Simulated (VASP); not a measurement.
**EuS: structure and properties in VASP**

How well does PBEsol + U reproduce what experiment finds for EuS? The cell is relaxed first, and properties follow on it. The steps: magnetic order: ferromagnetic, magnetic order: antiferromagnetic, q = (0, 0, 1/2), magnetic order: antiferromagnetic, q = (1/2, 1/2, 0), the orders side by side, full relaxation (PBEsol + U), second relaxation, density, ELF and potential (PBEsol + U), band structure (PBEsol + U), total and projected DOS (PBEsol + U), volume scan with PBEsol + U, fit for PBEsol + U and independent-particle dielectric function (PBEsol + U). Left out of this account: 1 further run (relaxation: a spoilt try). The start is a cell from a database of measured crystal structures.

Main program and level: VASP 6.6.1; PBEsol, DFT+U (Eu f 7 eV), spin-polarised from a ferromagnetic start (one magnetic atom a cell); plane waves and PAW (Eu, S), in the first sound run; inputs show where later runs differ.

The experiments to compare with:

“The Influence of Yb Doping and Sintering Conditions on the Magnetocaloric and Mechanical Properties of EuS” (2022, pmc:9457925) reports for EuS, rock salt (NaCl type), by powder X-ray diffraction (spark plasma sintered compact, 1200 C): lattice constant a (cubic lattice constant, sintered at 1200 C (unit not printed …) 5.9691 Å [Sintered polycrystal; unit not printed; table column headed sulfurization condition …].

“Crystal-field mediated electronic transitions of EuS up to 35 GPa” (2022, pmc:8786971) quotes from earlier work for EuS, NaCl-type (B1) (quoted from earlier work): bulk modulus (K0) 61.5 ± 0.5 GPa [Literature value from a cited diffraction study; equation-of-state fit, K' not given].

The database entry behind the starting cell differs from later determinations by our own check (0.1 to 0.3 % short, probably kX units), so it need not match the best structure at ambient conditions.

**1. Set-up**

Symmetry: Fm-3m, No. 225, cubic system. Conventional cell: a = 5.957 Å, b = 5.957 Å, c = 5.957 Å, α = 90.00°, β = 90.00°, γ = 90.00°. Nearest to Eu lie 6 S at 2.98 Å. Nearest to S lie 6 Eu at 2.98 Å. Farther neighbours and most contacts between anions are not listed.

As a file:

```cif
data_structure
_symmetry_space_group_name_H-M 'Fm-3m'
_symmetry_Int_Tables_number 225
_cell_length_a 5.9570
_cell_length_b 5.9570
_cell_length_c 5.9570
_cell_angle_alpha 90.000
_cell_angle_beta 90.000
_cell_angle_gamma 90.000
_cell_volume 211.39
loop_
_atom_site_label
_atom_site_type_symbol
_atom_site_symmetry_multiplicity
_atom_site_Wyckoff_symbol
_atom_site_fract_x
_atom_site_fract_y
_atom_site_fract_z
_atom_site_occupancy
Eu1 Eu 4 a 0.00000 0.00000 0.00000 1
S1 S 4 b 0.50000 0.00000 0.00000 1
```

**2. Magnetic order: ferromagnetic**

The properties of a magnet depend on its order, so a few collinear patterns are compared first on the cell as listed, beginning with all moments parallel. PBEsol restores the gradient expansion of exchange and is tuned for the cells of solids. A Hubbard U penalises fractional filling of the localised shell, which semilocal functionals favour.

Input file INCAR:

```
SYSTEM = EuS
PREC = Accurate
ENCUT = 450
EDIFF = 1E-06
NELM = 150
ISMEAR = 0
SIGMA = 0.05
LREAL = .FALSE.
ALGO = Normal
GGA = PS
NBANDS = 23
ISPIN = 2
MAGMOM = 7 0
LDAU = .TRUE.
LDAUTYPE = 2
LDAUL = 3 -1
LDAUU = 7 0
LDAUJ = 0 0
LDAUPRINT = 1
LASPH = .TRUE.
LMAXMIX = 6
AMIX = 0.2
BMIX = 1E-04
AMIX_MAG = 0.8
BMIX_MAG = 1E-04
LORBIT = 11
LWAVE = .FALSE.
LCHARG = .FALSE.
KPAR = 4
ISIF = 2
```

Input file POSCAR:

```
EuS
1.0
    0.0000000000      2.9785000000      2.9785000000
    2.9785000000      0.0000000000      2.9785000000
    2.9785000000      2.9785000000      0.0000000000
Eu S
1 1
Direct
    0.0000000000      0.0000000000      0.0000000000
    0.5000000000      0.5000000000      0.5000000000
```

Input file KPOINTS:

```
Automatic mesh
0
Gamma
7 7 7
0 0 0
```

Potentials, in the order of the species: Eu and S (PBE family, release 64).

On the command line:

```bash
mpirun -np 4 vasp_std
```

What it wrote:

```text
[banner, memory and clock lines left out]
running    4 mpi-ranks, on    1 nodes
 distrk:  each k-point on    1 cores,    4 groups
 distr:  one band on    1 cores,    1 groups

 POSCAR found type information on POSCAR EuS
 POSCAR found :  2 types and       2 ions
|                                                                             |
|               ----> ADVICE to this user running VASP <----                  |
|                                                                             |
|     You enforced a specific xc type in the INCAR file but a different       |
|     [... a line on the potential file left out ...]
|     I HOPE YOU KNOW WHAT YOU ARE DOING!                                     |
|                                                                             |

 LDA part: xc-table for (Slater+PW92), standard interpolation
 POSCAR, INCAR and KPOINTS ok, starting setup
 FFT: planning ... GRIDC
 FFT: planning ... GRID_SOFT
 FFT: planning ... GRID
 WAVECAR not read
 entering main loop
       N       E                     dE             d eps       ncg     rms          rms(c)
DAV:   1     0.139008118323E+03    0.13901E+03   -0.80092E+03  2560   0.375E+03
DAV:   2     0.662192149129E+01   -0.13239E+03   -0.11745E+03  2586   0.383E+02
DAV:   3    -0.103462847856E+02   -0.16968E+02   -0.16717E+02  2567   0.957E+01
DAV:   4    -0.129944005011E+02   -0.26481E+01   -0.26350E+01  3508   0.229E+01
DAV:   5    -0.130756252715E+02   -0.81225E-01   -0.81180E-01  3020   0.578E+00    0.314E+01
DAV:   6    -0.196268039803E+02   -0.65512E+01   -0.93115E-01  3010   0.203E+01    0.164E+01
DAV:   7    -0.195893684978E+02    0.37435E-01   -0.86145E-01  3148   0.192E+01    0.121E+01
DAV:   8    -0.195708429245E+02    0.18526E-01   -0.20699E-01  3099   0.106E+01    0.102E+01
DAV:   9    -0.195755334532E+02   -0.46905E-02   -0.34091E-02  3256   0.201E+00    0.837E+00
DAV:  10    -0.195814340606E+02   -0.59006E-02   -0.66745E-03  3099   0.175E+00    0.453E+00
DAV:  11    -0.195856185375E+02   -0.41845E-02   -0.31023E-02  2422   0.446E+00    0.376E+00
DAV:  12    -0.195843753286E+02    0.12432E-02   -0.10886E-02  2768   0.253E+00    0.233E-01
DAV:  13    -0.195843737540E+02    0.15747E-05   -0.69198E-04  3334   0.307E-01    0.265E-01
DAV:  14    -0.195843693693E+02    0.43847E-05   -0.56473E-05  3329   0.106E-01    0.135E-01
DAV:  15    -0.195843713929E+02   -0.20236E-05   -0.30446E-05  2821   0.567E-02    0.845E-02
DAV:  16    -0.195843720546E+02   -0.66177E-06   -0.58772E-06  3060   0.290E-02
   1 F= -.19584372E+02 E0= -.19584372E+02  d E =-.768823E-17  mag=     7.0000
```

Elapsed: 17 s, on 4 MPI ranks of Intel Xeon 6975P-C (Granite Rapids), shared host; peak memory 0.81 GiB; 49 s of CPU time.

The logs omit lines about the potential files and the build; timing stands in the text.

OUTCAR, selected parts (step 2):

```text
ion  position               nearest neighbor table
   1  0.000  0.000  0.000-   2 2.98   2 2.98   2 2.98   2 2.98   2 2.98   2 2.98
   2  0.500  0.500  0.500-   1 2.98   1 2.98   1 2.98   1 2.98   1 2.98   1 2.98

  LATTYP: Found a face centered cubic cell.
 ALAT       =     5.9570000000

 Subroutine GETGRP returns: Found 48 space group operations
 (whereof 48 operations were pure point group operations)

The static configuration has the point symmetry O_h .

 Found     20 irreducible k-points:

   k-points           NKPTS =     20   k-points in BZ     NKDIM =     20   number of bands    NBANDS=     23

   dimension x,y,z NGX =    30 NGY =   30 NGZ =   30
   dimension x,y,z NGXF=    60 NGYF=   60 NGZF=   60

   ENCUT  =  450.0 eV  33.07 Ry    5.75 a.u.   7.29  7.29  7.29*2*pi/ulx,y,z

   NELECT =      23.0000    total number of electrons

 k-points in reciprocal lattice and weights: Automatic mesh
   0.00000000  0.00000000  0.00000000       0.003
   0.14285714  0.00000000  0.00000000       0.023
   0.28571429  0.00000000  0.00000000       0.023
   0.42857143  0.00000000  0.00000000       0.023
   0.14285714  0.14285714  0.00000000       0.017
   0.28571429  0.14285714  0.00000000       0.070
   0.42857143  0.14285714  0.00000000       0.070
  -0.42857143  0.14285714  0.00000000       0.070
  -0.28571429  0.14285714  0.00000000       0.070
[...]
-0.42857143  0.42857143  0.14285714       0.070
  -0.28571429  0.42857143  0.14285714       0.070

atom =   1  type =  1  l = 3

 onsite density matrix

spin component  1

  0.9761 -0.0000 -0.0008  0.0000  0.0000 -0.0000 -0.0000
 -0.0000  0.9765 -0.0000 -0.0000  0.0000 -0.0000 -0.0000
 -0.0008 -0.0000  0.9765  0.0000 -0.0000 -0.0000 -0.0000
  0.0000 -0.0000  0.0000  0.9755  0.0000 -0.0000  0.0000
  0.0000  0.0000 -0.0000  0.0000  0.9765  0.0000  0.0008
 -0.0000 -0.0000 -0.0000 -0.0000  0.0000  0.9770 -0.0000
 -0.0000 -0.0000 -0.0000  0.0000  0.0008 -0.0000  0.9761

spin component  2

  0.0017  0.0000  0.0008  0.0000  0.0000  0.0000  0.0000
  0.0000 -0.0000  0.0000 -0.0000  0.0000 -0.0000  0.0000
  0.0008  0.0000  0.0013 -0.0000  0.0000  0.0000  0.0000
  0.0000 -0.0000 -0.0000  0.0024 -0.0000  0.0000 -0.0000
  0.0000  0.0000  0.0000 -0.0000  0.0013 -0.0000 -0.0008
  0.0000 -0.0000  0.0000  0.0000 -0.0000  0.0006  0.0000
  0.0000  0.0000  0.0000 -0.0000 -0.0008  0.0000  0.0017

 occupancies and eigenvectors

  o = -0.0000  v =  0.0000  0.0000  0.0000  0.0000  0.0000  0.0000  0.0000 -0.0000 -1.0000  0.0000 -0.0000  0.0000 -0.0000  0.0000      0.0000  0.0000  0.0000  0.0000  0.0000  0.0000  0.0000  0.0000  0.0000  0.0000  0.0000  0.0000  0.0000  0.0000
  o =  0.0006  v =  0.0000  0.0000  0.0000  0.0000  0.0000  0.0000  0.0000 -0.0000  0.0000  0.0000  0.0000  0.7906  0.0004  0.6124      0.0000  0.0000  0.0000  0.0000  0.0000  0.0000  0.0000  0.0000  0.0000  0.0000  0.0000  0.0000  0.0000  0.0000
  o =  0.0006  v =  0.0000  0.0000  0.0000  0.0000  0.0000  0.0000  0.0000 -0.0005  0.0000  0.0006  0.0000  0.0003 -1.0000  0.0003      0.0000  0.0000  0.0000  0.0000  0.0000  0.0000  0.0000  0.0000  0.0000  0.0000  0.0000  0.0000  0.0000  0.0000
  o =  0.0006  v =  0.0000  0.0000  0.0000  0.0000  0.0000  0.0000  0.0000  0.6124 -0.0000 -0.7906 -0.0000  0.0000 -0.0008  0.0000      0.0000  0.0000  0.0000  0.0000  0.0000  0.0000  0.0000  0.0000  0.0000  0.0000  0.0000  0.0000  0.0000  0.0000
  o =  0.0024  v =  0.0000  0.0000  0.0000  0.0000  0.0000  0.0000  0.0000 -0.0003 -0.0000 -0.0003  1.0000 -0.0001  0.0000  0.0001      0.0000  0.0000  0.0000  0.0000  0.0000  0.0000  0.0000  0.0000  0.0000  0.0000  0.0000  0.0000  0.0000  0.0000
  o =  0.0024  v =  0.0000  0.0000  0.0000  0.0000  0.0000  0.0000  0.0000 -0.0003  0.0000 -0.0003 -0.0002 -0.6124  0.0000  0.7906      0.0000  0.0000  0.0000  0.0000  0.0000  0.0000  0.0000  0.0000  0.0000  0.0000  0.0000  0.0000  0.0000  0.0000
  o =  0.0024  v =  0.0000  0.0000  0.0000  0.0000  0.0000  0.0000  0.0000  0.7906  0.0000  0.6124  0.0004 -0.0003  0.0000  0.0003      0.0000  0.0000  0.0000  0.0000  0.0000  0.0000  0.0000  0.0000  0.0000  0.0000  0.0000  0.0000  0.0000  0.0000
  o =  0.9755  v = -0.7906  0.0000 -0.6124  0.0005  0.0002 -0.0000 -0.0003  0.0000  0.0000  0.0000  0.0000  0.0000  0.0000  0.0000      0.0000  0.0000  0.0000  0.0000  0.0000  0.0000  0.0000  0.0000  0.0000  0.0000  0.0000  0.0000  0.0000  0.0000
  o =  0.9755  v = -0.0001  0.0000 -0.0001  0.3914 -0.5635  0.0000  0.7275  0.0000  0.0000  0.0000  0.0000  0.0000  0.0000  0.0000      0.0000  0.0000  0.0000  0.0000  0.0000  0.0000  0.0000  0.0000  0.0000  0.0000  0.0000  0.0000  0.0000  0.0000
  o =  0.9755  v =  0.0004  0.0000  0.0003  0.9202  0.2397  0.0000 -0.3094  0.0000  0.0000  0.0000  0.0000  0.0000  0.0000  0.0000      0.0000  0.0000  0.0000  0.0000  0.0000  0.0000  0.0000  0.0000  0.0000  0.0000  0.0000  0.0000  0.0000  0.0000
  o =  0.9765  v =  0.0000  1.0000 -0.0000 -0.0000 -0.0000 -0.0000 -0.0000  0.0000  0.0000  0.0000  0.0000  0.0000  0.0000  0.0000      0.0000  0.0000  0.0000  0.0000  0.0000  0.0000  0.0000  0.0000  0.0000  0.0000  0.0000  0.0000  0.0000  0.0000
  o =  0.9770  v = -0.0194  0.0000  0.0250 -0.0000 -0.1717  0.9756 -0.1330  0.0000  0.0000  0.0000  0.0000  0.0000  0.0000  0.0000      0.0000  0.0000  0.0000  0.0000  0.0000  0.0000  0.0000  0.0000  0.0000  0.0000  0.0000  0.0000  0.0000  0.0000
  o =  0.9770  v =  0.6107 -0.0000 -0.7884  0.0000 -0.0565  0.0164 -0.0438  0.0000  0.0000  0.0000  0.0000  0.0000  0.0000  0.0000      0.0000  0.0000  0.0000  0.0000  0.0000  0.0000  0.0000  0.0000  0.0000  0.0000  0.0000  0.0000  0.0000  0.0000
  o =  0.9770  v =  0.0405 -0.0000 -0.0523 -0.0000  0.7696  0.2188  0.5962  0.0000  0.0000  0.0000  0.0000  0.0000  0.0000  0.0000      0.0000  0.0000  0.0000  0.0000  0.0000  0.0000  0.0000  0.0000  0.0000  0.0000  0.0000  0.0000  0.0000  0.0000

 average (electrostatic) potential at core
       1 -36.9415       2 -87.7441

 E-fermi :   3.2258

 spin component 1
 k-point     1 :       0.0000    0.0000    0.0000
  band No.  band energies     occupation
    ...
     11       2.2136      1.00000
     12       2.2136      1.00000
     13       2.8929      1.00000
     14       2.8929      1.00000
     15       2.8929      1.00000
     16       5.0138      0.00000
     17       5.3966      0.00000
     18       5.3966      0.00000
     19       5.3966      0.00000
     20       6.3023      0.00000
    ...

 k-point     2 :       0.1429    0.0000    0.0000
  band No.  band energies     occupation
    ...
     11       2.1902      1.00000
     12       2.2143      1.00000
     13       2.5367      1.00000
     14       2.6337      1.00000
     15       2.6337      1.00000
     16       5.3904      0.00000
     17       5.7602      0.00000
     18       5.7602      0.00000
     19       6.0953      0.00000
     20       7.0046      0.00000
    ...

 k-point     3 :       0.2857    0.0000    0.0000
  band No.  band energies     occupation
    ...
     11       2.1450      1.00000
     12       2.2160      1.00000
     13       2.2828      1.00000
     14       2.3217      1.00000
     15       2.3217      1.00000
     16       5.8026      0.00000
     17       6.6901      0.00000
     18       6.6902      0.00000
     19       7.6648      0.00000
     20       8.5945      0.00000
    ...

 k-point     4 :       0.4286    0.0000    0.0000
  band No.  band energies     occupation
    ...
     11       2.1113      1.00000
     12       2.1954      1.00000
     13       2.1954      1.00000
     14       2.2132      1.00000
     15       2.2173      1.00000
     16       6.6743      0.00000
     17       7.8367      0.00000
     18       7.8367      0.00000
     19       7.9210      0.00000
     20      10.2898      0.00000
    ...

 k-point     5 :       0.1429    0.1429    0.0000
  band No.  band energies     occupation
    ...
     11       2.1915      1.00000
     12       2.1953      1.00000
     13       2.4108      1.00000
     14       2.7205      1.00000
     15       2.7205      1.00000
     16       4.8950      0.00000
     17       5.6673      0.00000
     18       6.2575      0.00000
     19       6.2575      0.00000
     20       6.4964      0.00000
    ...

 k-point     6 :       0.2857    0.1429    0.0000
  band No.  band energies     occupation
    ...
     11       2.1628      1.00000
     12       2.1964      1.00000
     13       2.2603      1.00000
     14       2.4324      1.00000
     15       2.4930      1.00000
     16       4.9317      0.00000
     17       6.5361      0.00000
     18       7.0301      0.00000
     19       7.2248      0.00000
     20       7.4681      0.00000
    ...

  Total       -0.5569101     -0.5569101     -0.5569101      0.0000000      0.0000000      0.0000000
  in kB      -16.8839046    -16.8839046    -16.8839046      0.0000000      0.0000000      0.0000000
  external PRESSURE =     -16.8839046 kB  Pullay stress =       0.0000000 kB

  energy-cutoff  :      450.00
  volume of cell :       52.85
      direct lattice vectors                 reciprocal lattice vectors
     0.000000000  2.978500000  2.978500000    -0.167869733  0.167869733  0.167869733
     2.978500000  0.000000000  2.978500000     0.167869733 -0.167869733  0.167869733
     2.978500000  2.978500000  0.000000000     0.167869733  0.167869733 -0.167869733

 POSITION                                       TOTAL-FORCE (eV/Angst)
 -----------------------------------------------------------------------------------
      0.00000      0.00000      0.00000        -0.000000     -0.000000     -0.000000
      2.97850      2.97850      2.97850         0.000000      0.000000      0.000000
 -----------------------------------------------------------------------------------
    total drift:                               -0.000000      0.000000      0.000000

  FREE ENERGIE OF THE ION-ELECTRON SYSTEM (eV)
  ---------------------------------------------------
  free  energy   TOTEN  =       -19.5843720546 eV

  energy  without entropy=      -19.5843720546  energy(sigma->0) =      -19.58437205

 total charge
# of ion       s       p       d       f       tot
--------------------------------------------------
    1        2.025   5.758   0.246   6.835  14.864
    2        1.312   2.424   0.000   0.000   3.736
--------------------------------------------------
tot          3.338   8.181   0.246   6.835  18.600

 magnetization (x)
# of ion       s       p       d       f       tot
--------------------------------------------------
    1       -0.013  -0.105   0.043   6.818   6.742
    2       -0.006  -0.057   0.000   0.000  -0.063
--------------------------------------------------
tot         -0.019  -0.162   0.043   6.818   6.680

[... 6 further parts left out ...]
```

The gap is read on the k-mesh alone, so it is an upper bound where the band edges lie off the mesh. The PAW data sets were made with PBE, which is usual practice but a small mismatch for other functionals.

This step gave:

| Quantity | Value |
| --- | --- |
| SCF cycles | 16 |
| electrons | 23 |
| bands | 23 |
| irreducible k-points | 20 |
| symmetry operations | 48 |
| free energy (TOTEN) | -19.58 eV |
| Fermi energy | 3.226 eV |
| pressure | -1.688 GPa |
| moment of the cell, from the last line of the log | 7 μB |
| metallic | no |
| valence top at k | 0, 0, 0 |
| conduction bottom at k | 0.4286, 0.4286, 0 |
| least direct gap at k | 0.4286, 0.4286, 0 |
| gap on the k-mesh | 0.6118 eV |
| least direct gap on the k-mesh | 0.9352 eV |

Spin moment in the PAW sphere by atom:

```
atom  spin moment in the PAW sphere (μB)
 Eu1                                6.74
  S2                               -0.06
```

The run ends ferromagnetic with a largest moment of 6.74 μB, and the mesh shows a gap of 0.61 eV.

[end of part 1 of 11]

[Lines on the potential files, build, host, timing and source positions are cut from VASP's logs without a mark.]

[Logs are printed without paths, hosts, clocks, repeated set-up lines and the standing remarks that a program may print on its own settings, such as how far it seeks lower states.]

[Hosts, paths, dates, database ids (printed as entryN), source tags and the programs' standing remarks are cut or masked in the printed files.]

[A measured line is paired with the nearest computed mode of its activity, which favours agreement.]

[In band tables of VASP the shares of atoms and orbitals are scaled to a sum of 1 inside the atoms' spheres.]
